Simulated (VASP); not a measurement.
# MnAu (Pm-3m) in VASP: further runs, part 4 of 8

VASP 6.6.1. The steps go on from the part before.

### 40 Equation of state, LDA, collinear spin, ferromagnetic start, 16.01 Å³/atom

Input file INCAR:

```
SYSTEM = MnAu
PREC = Accurate ; ENCUT = 450
EDIFF = 1E-6 ; ISMEAR = -1
SIGMA = 0.4 ; LREAL = .FALSE.
LASPH = .TRUE. ; NELM = 100
ALGO = Normal ; ISIF = 2
LWAVE = .FALSE. ; LCHARG = .FALSE.
ISPIN = 2 ; MAGMOM = 0 4
LORBIT = 11 ; LMAXMIX = 4
ADDGRID = .FALSE.
```

Input file KPOINTS:

```
Automatic mesh
0
G
  11 11 11
  0 0 0
```

Input file POSCAR:

```
MnAu
1.0
    3.1753542579      0.0000000000      0.0000000000
    0.0000000000      3.1753542579      0.0000000000
    0.0000000000      0.0000000000      3.1753542579
Au Mn
1 1
Direct
    0.0000000000      0.0000000000      0.0000000000
    0.5000000000      0.5000000000      0.5000000000
```

The run is started by

```sh
$ cat potpaw_LDA.64/Au/POTCAR potpaw_LDA.64/Mn_pv/POTCAR > POTCAR
$ mpirun -np 1 vasp_std > vasp.out
```

Wall time 34 s (1 thread of Intel Xeon Platinum 8259CL at 2.50GHz (Skylake/Cascade Lake), shared host); peak memory 0.16 GiB.

These settings aren't checked as converged: the numbers below hold their error.

Results:

```
Free energy                                           : -14.3353 eV
Pressure                                              : -10.5 GPa
Band gap on the k mesh                                : none (metal or under the smearing width)
Net moment                                            : 3.47 μB per cell
Site moments                                          : Au +0.08; Mn +3.24 μB
Valence electrons inside the program's atomic spheres : Au 9.73; Mn 11.49
```

### 41 Equation of state, LDA, collinear spin, ferromagnetic start, 17.00 Å³/atom

INCAR is that of step 40.

KPOINTS is that of step 40.

Input file POSCAR:

```
MnAu
1.0
    3.2395201165      0.0000000000      0.0000000000
    0.0000000000      3.2395201165      0.0000000000
    0.0000000000      0.0000000000      3.2395201165
Au Mn
1 1
Direct
    0.0000000000      0.0000000000      0.0000000000
    0.5000000000      0.5000000000      0.5000000000
```

The run is started by

```sh
$ cat potpaw_LDA.64/Au/POTCAR potpaw_LDA.64/Mn_pv/POTCAR > POTCAR
$ mpirun -np 1 vasp_std > vasp.out
```

Run time: 34 s. Hardware: 1 thread of Intel Xeon Platinum 8259CL at 2.50GHz (Skylake/Cascade Lake), shared host; peak memory 0.16 GiB.

The run converged, but some of its settings lie outside the range that counts as converged, so its numbers aren't taken as properties of the crystal.

Results:

```yaml
Free_energy: -14.1769 eV
Pressure: -15.5 GPa
Band_gap_on_the_k_mesh: none (metal or under the smearing width)
Net_moment: 3.65 μB per cell
Site_moments: Au +0.07; Mn +3.41 μB
Valence_electrons_inside_the_program's_atomic_spheres: Au 9.67; Mn 11.43
```

### 42 Equation of state, LDA, collinear spin, ferromagnetic start, 16.01 Å³/atom

Changes to INCAR since step 41:

```diff
@@ -3,3 +3,3 @@
 EDIFF = 1E-6 ; ISMEAR = -1
-SIGMA = 0.4 ; LREAL = .FALSE.
+SIGMA = 0.2 ; LREAL = .FALSE.
 LASPH = .TRUE. ; NELM = 100
```

KPOINTS is that of step 41.

Input file POSCAR:

```
MnAu
1.0
    3.1753542579      0.0000000000      0.0000000000
    0.0000000000      3.1753542579      0.0000000000
    0.0000000000      0.0000000000      3.1753542579
Au Mn
1 1
Direct
    0.0000000000      0.0000000000      0.0000000000
    0.5000000000      0.5000000000      0.5000000000
```

Potentials or basis: VASP PAW LDA potentials, release 64 (Au, Mn_pv).

The run is started by

```sh
$ cat potpaw_LDA.64/Au/POTCAR potpaw_LDA.64/Mn_pv/POTCAR > POTCAR
$ mpirun -np 1 vasp_std > vasp.out
```

Wall time 41 s (1 thread of Intel Xeon Platinum 8259CL at 2.50GHz (Skylake/Cascade Lake), shared host); peak memory 0.16 GiB.

The run converged, but some of its settings lie outside the range that counts as converged, so its numbers aren't taken as properties of the crystal.

Results:

| Quantity | Value |
| --- | --- |
| Free energy | -13.9798 eV |
| Pressure | -9.0 GPa |
| Band gap on the k mesh | none (metal or under the smearing width) |
| Net moment | 3.87 μB per cell |
| Site moments | Au +0.09; Mn +3.62 μB |
| Valence electrons inside the program's atomic spheres | Au 9.74; Mn 11.48 |

### 43 Equation of state, LDA, collinear spin, ferromagnetic start, 17.00 Å³/atom

INCAR is that of step 42.

KPOINTS is that of step 42.

Input file POSCAR:

```
MnAu
1.0
    3.2395201165      0.0000000000      0.0000000000
    0.0000000000      3.2395201165      0.0000000000
    0.0000000000      0.0000000000      3.2395201165
Au Mn
1 1
Direct
    0.0000000000      0.0000000000      0.0000000000
    0.5000000000      0.5000000000      0.5000000000
```

The run is started by

```sh
$ cat potpaw_LDA.64/Au/POTCAR potpaw_LDA.64/Mn_pv/POTCAR > POTCAR
$ mpirun -np 1 vasp_std > vasp.out
```

Wall time 39 s (1 thread of Intel Xeon Platinum 8259CL at 2.50GHz (Skylake/Cascade Lake), shared host); peak memory 0.16 GiB.

These settings aren't checked as converged: the numbers below hold their error.

Results:

- Free energy: -13.8365 eV
- Pressure: -14.5 GPa
- Band gap on the k mesh: none (metal or under the smearing width)
- Net moment: 3.98 μB per cell
- Site moments: Au +0.07; Mn +3.73 μB
- Valence electrons inside the program's atomic spheres: Au 9.68; Mn 11.41

### 44 Equation of state, LDA, collinear spin, ferromagnetic start, 16.01 Å³/atom

Changes to INCAR since step 43:

```diff
@@ -3,3 +3,3 @@
 EDIFF = 1E-6 ; ISMEAR = -1
-SIGMA = 0.2 ; LREAL = .FALSE.
+SIGMA = 0.1 ; LREAL = .FALSE.
 LASPH = .TRUE. ; NELM = 100
```

KPOINTS is that of step 43.

Input file POSCAR:

```
MnAu
1.0
    3.1753542579      0.0000000000      0.0000000000
    0.0000000000      3.1753542579      0.0000000000
    0.0000000000      0.0000000000      3.1753542579
Au Mn
1 1
Direct
    0.0000000000      0.0000000000      0.0000000000
    0.5000000000      0.5000000000      0.5000000000
```

The run is started by

```sh
$ cat potpaw_LDA.64/Au/POTCAR potpaw_LDA.64/Mn_pv/POTCAR > POTCAR
$ mpirun -np 1 vasp_std > vasp.out
```

Run time: 41 s. Hardware: 1 thread of Intel Xeon Platinum 8259CL at 2.50GHz (Skylake/Cascade Lake), shared host; peak memory 0.16 GiB.

The run converged, but some of its settings lie outside the range that counts as converged, so its numbers aren't taken as properties of the crystal.

Results:

- Free energy: -13.9022 eV
- Pressure: -8.8 GPa
- Band gap on the k mesh: none (metal or under the smearing width)
- Net moment: 3.92 μB per cell
- Site moments: Au +0.08; Mn +3.67 μB
- Valence electrons inside the program's atomic spheres: Au 9.75; Mn 11.47

### 45 Equation of state, LDA, collinear spin, ferromagnetic start, 17.00 Å³/atom

INCAR is that of step 44.

KPOINTS is that of step 44.

Input file POSCAR:

```
MnAu
1.0
    3.2395201165      0.0000000000      0.0000000000
    0.0000000000      3.2395201165      0.0000000000
    0.0000000000      0.0000000000      3.2395201165
Au Mn
1 1
Direct
    0.0000000000      0.0000000000      0.0000000000
    0.5000000000      0.5000000000      0.5000000000
```

Potentials or basis: VASP PAW LDA potentials, release 64 (Au, Mn_pv).

The run is started by

```sh
$ cat potpaw_LDA.64/Au/POTCAR potpaw_LDA.64/Mn_pv/POTCAR > POTCAR
$ mpirun -np 1 vasp_std > vasp.out
```

Run time: 54 s. Hardware: 1 thread of Intel Xeon Platinum 8259CL at 2.50GHz (Skylake/Cascade Lake), shared host; peak memory 0.16 GiB.

These settings aren't checked as converged: the numbers below hold their error.

What came out:

```
Free energy                                           : -13.7606 eV
Pressure                                              : -14.3 GPa
Band gap on the k mesh                                : none (metal or under the smearing width)
Net moment                                            : 4.03 μB per cell
Site moments                                          : Au +0.07; Mn +3.78 μB
Valence electrons inside the program's atomic spheres : Au 9.69; Mn 11.41
```

### 46 Equation of state, LDA, collinear spin, ferromagnetic start, 16.01 Å³/atom

Changes to INCAR since step 45:

```diff
@@ -3,3 +3,3 @@
 EDIFF = 1E-6 ; ISMEAR = -1
-SIGMA = 0.1 ; LREAL = .FALSE.
+SIGMA = 0.05 ; LREAL = .FALSE.
 LASPH = .TRUE. ; NELM = 100
```

KPOINTS is that of step 45.

Input file POSCAR:

```
MnAu
1.0
    3.1753542579      0.0000000000      0.0000000000
    0.0000000000      3.1753542579      0.0000000000
    0.0000000000      0.0000000000      3.1753542579
Au Mn
1 1
Direct
    0.0000000000      0.0000000000      0.0000000000
    0.5000000000      0.5000000000      0.5000000000
```

The run is started by

```sh
$ cat potpaw_LDA.64/Au/POTCAR potpaw_LDA.64/Mn_pv/POTCAR > POTCAR
$ mpirun -np 1 vasp_std > vasp.out
```

It took 43 s on 1 thread of Intel Xeon Platinum 8259CL at 2.50GHz (Skylake/Cascade Lake), shared host; peak memory 0.17 GiB.

The run converged, but some of its settings lie outside the range that counts as converged, so its numbers aren't taken as properties of the crystal.

Results:

```yaml
Free_energy: -13.8856 eV
Pressure: -8.9 GPa
Band_gap_on_the_k_mesh: none (metal or under the smearing width)
Net_moment: 3.92 μB per cell
Site_moments: Au +0.08; Mn +3.68 μB
Valence_electrons_inside_the_program's_atomic_spheres: Au 9.75; Mn 11.47
```

### 47 Equation of state, LDA, collinear spin, ferromagnetic start, 17.00 Å³/atom

INCAR is that of step 46.

KPOINTS is that of step 46.

Input file POSCAR:

```
MnAu
1.0
    3.2395201165      0.0000000000      0.0000000000
    0.0000000000      3.2395201165      0.0000000000
    0.0000000000      0.0000000000      3.2395201165
Au Mn
1 1
Direct
    0.0000000000      0.0000000000      0.0000000000
    0.5000000000      0.5000000000      0.5000000000
```

The run is started by

```sh
$ cat potpaw_LDA.64/Au/POTCAR potpaw_LDA.64/Mn_pv/POTCAR > POTCAR
$ mpirun -np 1 vasp_std > vasp.out
```

Run time: 47 s. Hardware: 1 thread of Intel Xeon Platinum 8259CL at 2.50GHz (Skylake/Cascade Lake), shared host; peak memory 0.16 GiB.

These settings aren't checked as converged: the numbers below hold their error.

What came out:

| Item | Value |
| --- | --- |
| Free energy | -13.7431 eV |
| Pressure | -14.4 GPa |
| Band gap on the k mesh | none (metal or under the smearing width) |
| Net moment | 4.03 μB per cell |
| Site moments | Au +0.07; Mn +3.79 μB |
| Valence electrons inside the program's atomic spheres | Au 9.69; Mn 11.41 |

### 48 Equation of state, LDA, collinear spin, ferromagnetic start, 16.01 Å³/atom

Changes to INCAR since step 47:

```diff
@@ -3,3 +3,3 @@
 EDIFF = 1E-6 ; ISMEAR = -1
-SIGMA = 0.05 ; LREAL = .FALSE.
+SIGMA = 0.02 ; LREAL = .FALSE.
 LASPH = .TRUE. ; NELM = 100
```

KPOINTS is that of step 47.

Input file POSCAR:

```
MnAu
1.0
    3.1753542579      0.0000000000      0.0000000000
    0.0000000000      3.1753542579      0.0000000000
    0.0000000000      0.0000000000      3.1753542579
Au Mn
1 1
Direct
    0.0000000000      0.0000000000      0.0000000000
    0.5000000000      0.5000000000      0.5000000000
```

Potentials or basis: VASP PAW LDA potentials, release 64 (Au, Mn_pv).

The run is started by

```sh
$ cat potpaw_LDA.64/Au/POTCAR potpaw_LDA.64/Mn_pv/POTCAR > POTCAR
$ mpirun -np 1 vasp_std > vasp.out
```

It took 37 s on 1 thread of Intel Xeon Platinum 8259CL at 2.50GHz (Skylake/Cascade Lake), shared host; peak memory 0.17 GiB.

These settings aren't checked as converged: the numbers below hold their error.

Results:

- Free energy: -13.8820 eV
- Pressure: -9.0 GPa
- Band gap on the k mesh: none (metal or under the smearing width)
- Net moment: 3.92 μB per cell
- Site moments: Au +0.08; Mn +3.67 μB
- Valence electrons inside the program's atomic spheres: Au 9.75; Mn 11.47

### 49 Equation of state, LDA, collinear spin, ferromagnetic start, 17.00 Å³/atom

INCAR is that of step 48.

KPOINTS is that of step 48.

Input file POSCAR:

```
MnAu
1.0
    3.2395201165      0.0000000000      0.0000000000
    0.0000000000      3.2395201165      0.0000000000
    0.0000000000      0.0000000000      3.2395201165
Au Mn
1 1
Direct
    0.0000000000      0.0000000000      0.0000000000
    0.5000000000      0.5000000000      0.5000000000
```

The run is started by

```sh
$ cat potpaw_LDA.64/Au/POTCAR potpaw_LDA.64/Mn_pv/POTCAR > POTCAR
$ mpirun -np 1 vasp_std > vasp.out
```

It took 35 s on 1 thread of Intel Xeon Platinum 8259CL at 2.50GHz (Skylake/Cascade Lake), shared host; peak memory 0.16 GiB.

These settings aren't checked as converged: the numbers below hold their error.

Results:

- Free energy: -13.7388 eV
- Pressure: -14.5 GPa
- Band gap on the k mesh: none (metal or under the smearing width)
- Net moment: 4.02 μB per cell
- Site moments: Au +0.07; Mn +3.79 μB
- Valence electrons inside the program's atomic spheres: Au 9.69; Mn 11.41

### 50 Equation of state, LDA, collinear spin, ferromagnetic start, 16.01 Å³/atom

Input file INCAR:

```
SYSTEM = MnAu
PREC = Low ; ENCUT = 450
EDIFF = 1E-6 ; ISMEAR = -1
SIGMA = 0.15 ; LREAL = .FALSE.
LASPH = .TRUE. ; NELM = 100
ALGO = Normal ; ISIF = 2
LWAVE = .FALSE. ; LCHARG = .FALSE.
ISPIN = 2 ; MAGMOM = 0 4
LORBIT = 11 ; LMAXMIX = 4
ADDGRID = .FALSE.
```

KPOINTS is that of step 49.

Input file POSCAR:

```
MnAu
1.0
    3.1753542579      0.0000000000      0.0000000000
    0.0000000000      3.1753542579      0.0000000000
    0.0000000000      0.0000000000      3.1753542579
Au Mn
1 1
Direct
    0.0000000000      0.0000000000      0.0000000000
    0.5000000000      0.5000000000      0.5000000000
```

The run is started by

```sh
$ cat potpaw_LDA.64/Au/POTCAR potpaw_LDA.64/Mn_pv/POTCAR > POTCAR
$ mpirun -np 1 vasp_std > vasp.out
```

Wall time 16 s (1 thread of Intel Xeon Platinum 8259CL at 2.50GHz (Skylake/Cascade Lake), shared host); peak memory 0.14 GiB.

These settings aren't checked as converged: the numbers below hold their error.

Results:

* Free energy: -13.9373 eV
* Pressure: -8.6 GPa
* Band gap on the k mesh: none (metal or under the smearing width)
* Net moment: 3.90 μB per cell
* Site moments: Au +0.08; Mn +3.65 μB
* Valence electrons inside the program's atomic spheres: Au 9.74; Mn 11.48

### 51 Equation of state, LDA, collinear spin, ferromagnetic start, 17.00 Å³/atom

INCAR is that of step 50.

KPOINTS is that of step 50.

Input file POSCAR:

```
MnAu
1.0
    3.2395201165      0.0000000000      0.0000000000
    0.0000000000      3.2395201165      0.0000000000
    0.0000000000      0.0000000000      3.2395201165
Au Mn
1 1
Direct
    0.0000000000      0.0000000000      0.0000000000
    0.5000000000      0.5000000000      0.5000000000
```

Potentials or basis: VASP PAW LDA potentials, release 64 (Au, Mn_pv).

The run is started by

```sh
$ cat potpaw_LDA.64/Au/POTCAR potpaw_LDA.64/Mn_pv/POTCAR > POTCAR
$ mpirun -np 1 vasp_std > vasp.out
```

Run time: 27 s. Hardware: 1 thread of Intel Xeon Platinum 8259CL at 2.50GHz (Skylake/Cascade Lake), shared host; peak memory 0.14 GiB.

These settings aren't checked as converged: the numbers below hold their error.

What came out:

```yaml
Free_energy: -13.7968 eV
Pressure: -14.4 GPa
Band_gap_on_the_k_mesh: none (metal or under the smearing width)
Net_moment: 4.01 μB per cell
Site_moments: Au +0.07; Mn +3.76 μB
Valence_electrons_inside_the_program's_atomic_spheres: Au 9.68; Mn 11.41
```

### 52 Equation of state, LDA, collinear spin, ferromagnetic start, 16.01 Å³/atom

Changes to INCAR since step 51:

```diff
@@ -1,3 +1,3 @@
 SYSTEM = MnAu
-PREC = Low ; ENCUT = 450
+PREC = Normal ; ENCUT = 450
 EDIFF = 1E-6 ; ISMEAR = -1
```

KPOINTS is that of step 51.

Input file POSCAR:

```
MnAu
1.0
    3.1753542579      0.0000000000      0.0000000000
    0.0000000000      3.1753542579      0.0000000000
    0.0000000000      0.0000000000      3.1753542579
Au Mn
1 1
Direct
    0.0000000000      0.0000000000      0.0000000000
    0.5000000000      0.5000000000      0.5000000000
```

The run is started by

```sh
$ cat potpaw_LDA.64/Au/POTCAR potpaw_LDA.64/Mn_pv/POTCAR > POTCAR
$ mpirun -np 1 vasp_std > vasp.out
```

Wall time 20 s (1 thread of Intel Xeon Platinum 8259CL at 2.50GHz (Skylake/Cascade Lake), shared host); peak memory 0.14 GiB.

The run converged, but some of its settings lie outside the range that counts as converged, so its numbers aren't taken as properties of the crystal.

What came out:

* Free energy: -13.9334 eV
* Pressure: -8.9 GPa
* Band gap on the k mesh: none (metal or under the smearing width)
* Net moment: 3.90 μB per cell
* Site moments: Au +0.08; Mn +3.65 μB
* Valence electrons inside the program's atomic spheres: Au 9.74; Mn 11.48

### 53 Equation of state, LDA, collinear spin, ferromagnetic start, 17.00 Å³/atom

INCAR is that of step 52.

KPOINTS is that of step 52.

Input file POSCAR:

```
MnAu
1.0
    3.2395201165      0.0000000000      0.0000000000
    0.0000000000      3.2395201165      0.0000000000
    0.0000000000      0.0000000000      3.2395201165
Au Mn
1 1
Direct
    0.0000000000      0.0000000000      0.0000000000
    0.5000000000      0.5000000000      0.5000000000
```

The run is started by

```sh
$ cat potpaw_LDA.64/Au/POTCAR potpaw_LDA.64/Mn_pv/POTCAR > POTCAR
$ mpirun -np 1 vasp_std > vasp.out
```

It took 38 s on 1 thread of Intel Xeon Platinum 8259CL at 2.50GHz (Skylake/Cascade Lake), shared host; peak memory 0.15 GiB.

These settings aren't checked as converged: the numbers below hold their error.

What came out:

```
Free energy                                           : -13.7915 eV
Pressure                                              : -14.4 GPa
Band gap on the k mesh                                : none (metal or under the smearing width)
Net moment                                            : 4.01 μB per cell
Site moments                                          : Au +0.07; Mn +3.76 μB
Valence electrons inside the program's atomic spheres : Au 9.68; Mn 11.41
```

### 54 Equation of state, LDA, collinear spin, ferromagnetic start, 16.01 Å³/atom

Input file INCAR:

```
SYSTEM = MnAu
PREC = Accurate ; ENCUT = 450
EDIFF = 1E-6 ; ISMEAR = -1
SIGMA = 0.15 ; LREAL = Auto
LASPH = .TRUE. ; NELM = 100
ALGO = Normal ; ISIF = 2
LWAVE = .FALSE. ; LCHARG = .FALSE.
ISPIN = 2 ; MAGMOM = 0 4
LORBIT = 11 ; LMAXMIX = 4
ADDGRID = .FALSE.
```

KPOINTS is that of step 53.

Input file POSCAR:

```
MnAu
1.0
    3.1753542579      0.0000000000      0.0000000000
    0.0000000000      3.1753542579      0.0000000000
    0.0000000000      0.0000000000      3.1753542579
Au Mn
1 1
Direct
    0.0000000000      0.0000000000      0.0000000000
    0.5000000000      0.5000000000      0.5000000000
```

Potentials or basis: VASP PAW LDA potentials, release 64 (Au, Mn_pv).

The run is started by

```sh
$ cat potpaw_LDA.64/Au/POTCAR potpaw_LDA.64/Mn_pv/POTCAR > POTCAR
$ mpirun -np 1 vasp_std > vasp.out
```

It took 86 s on 1 thread of Intel Xeon Platinum 8259CL at 2.50GHz (Skylake/Cascade Lake), shared host; peak memory 0.16 GiB.

These settings aren't checked as converged: the numbers below hold their error.

What came out:

| Property | Result |
| --- | --- |
| Free energy | -13.9342 eV |
| Pressure | -8.9 GPa |
| Band gap on the k mesh | none (metal or under the smearing width) |
| Net moment | 3.90 μB per cell |
| Site moments | Au +0.08; Mn +3.65 μB |
| Valence electrons inside the program's atomic spheres | Au 9.74; Mn 11.48 |

### 55 Equation of state, LDA, collinear spin, ferromagnetic start, 17.00 Å³/atom

INCAR is that of step 54.

KPOINTS is that of step 54.

Input file POSCAR:

```
MnAu
1.0
    3.2395201165      0.0000000000      0.0000000000
    0.0000000000      3.2395201165      0.0000000000
    0.0000000000      0.0000000000      3.2395201165
Au Mn
1 1
Direct
    0.0000000000      0.0000000000      0.0000000000
    0.5000000000      0.5000000000      0.5000000000
```

The run is started by

```sh
$ cat potpaw_LDA.64/Au/POTCAR potpaw_LDA.64/Mn_pv/POTCAR > POTCAR
$ mpirun -np 1 vasp_std > vasp.out
```

Run time: 95 s. Hardware: 1 thread of Intel Xeon Platinum 8259CL at 2.50GHz (Skylake/Cascade Lake), shared host; peak memory 0.16 GiB.

These settings aren't checked as converged: the numbers below hold their error.

Results:

```yaml
Free_energy: -13.7923 eV
Pressure: -14.4 GPa
Band_gap_on_the_k_mesh: none (metal or under the smearing width)
Net_moment: 4.01 μB per cell
Site_moments: Au +0.07; Mn +3.76 μB
Valence_electrons_inside_the_program's_atomic_spheres: Au 9.69; Mn 11.41
```

### 56 Equation of state, LDA, collinear spin, ferromagnetic start, 16.01 Å³/atom

Changes to INCAR since step 55:

```diff
@@ -2,4 +2,4 @@
 PREC = Accurate ; ENCUT = 450
-EDIFF = 1E-6 ; ISMEAR = -1
-SIGMA = 0.15 ; LREAL = Auto
+EDIFF = 0.01 ; ISMEAR = -1
+SIGMA = 0.15 ; LREAL = .FALSE.
 LASPH = .TRUE. ; NELM = 100
```

KPOINTS is that of step 55.

Input file POSCAR:

```
MnAu
1.0
    3.1753542579      0.0000000000      0.0000000000
    0.0000000000      3.1753542579      0.0000000000
    0.0000000000      0.0000000000      3.1753542579
Au Mn
1 1
Direct
    0.0000000000      0.0000000000      0.0000000000
    0.5000000000      0.5000000000      0.5000000000
```

The run is started by

```sh
$ cat potpaw_LDA.64/Au/POTCAR potpaw_LDA.64/Mn_pv/POTCAR > POTCAR
$ mpirun -np 1 vasp_std > vasp.out
```

Wall time 26 s (1 thread of Intel Xeon Platinum 8259CL at 2.50GHz (Skylake/Cascade Lake), shared host); peak memory 0.16 GiB.

The run converged, but some of its settings lie outside the range that counts as converged, so its numbers aren't taken as properties of the crystal.

What came out:

```yaml
Free_energy: -13.9340 eV
Pressure: 0.2 GPa
Band_gap_on_the_k_mesh: none (metal or under the smearing width)
Net_moment: 3.93 μB per cell
Site_moments: Au +0.08; Mn +3.66 μB
Valence_electrons_inside_the_program's_atomic_spheres: Au 9.74; Mn 11.48
```

(Part 4 of 8 ends here.)
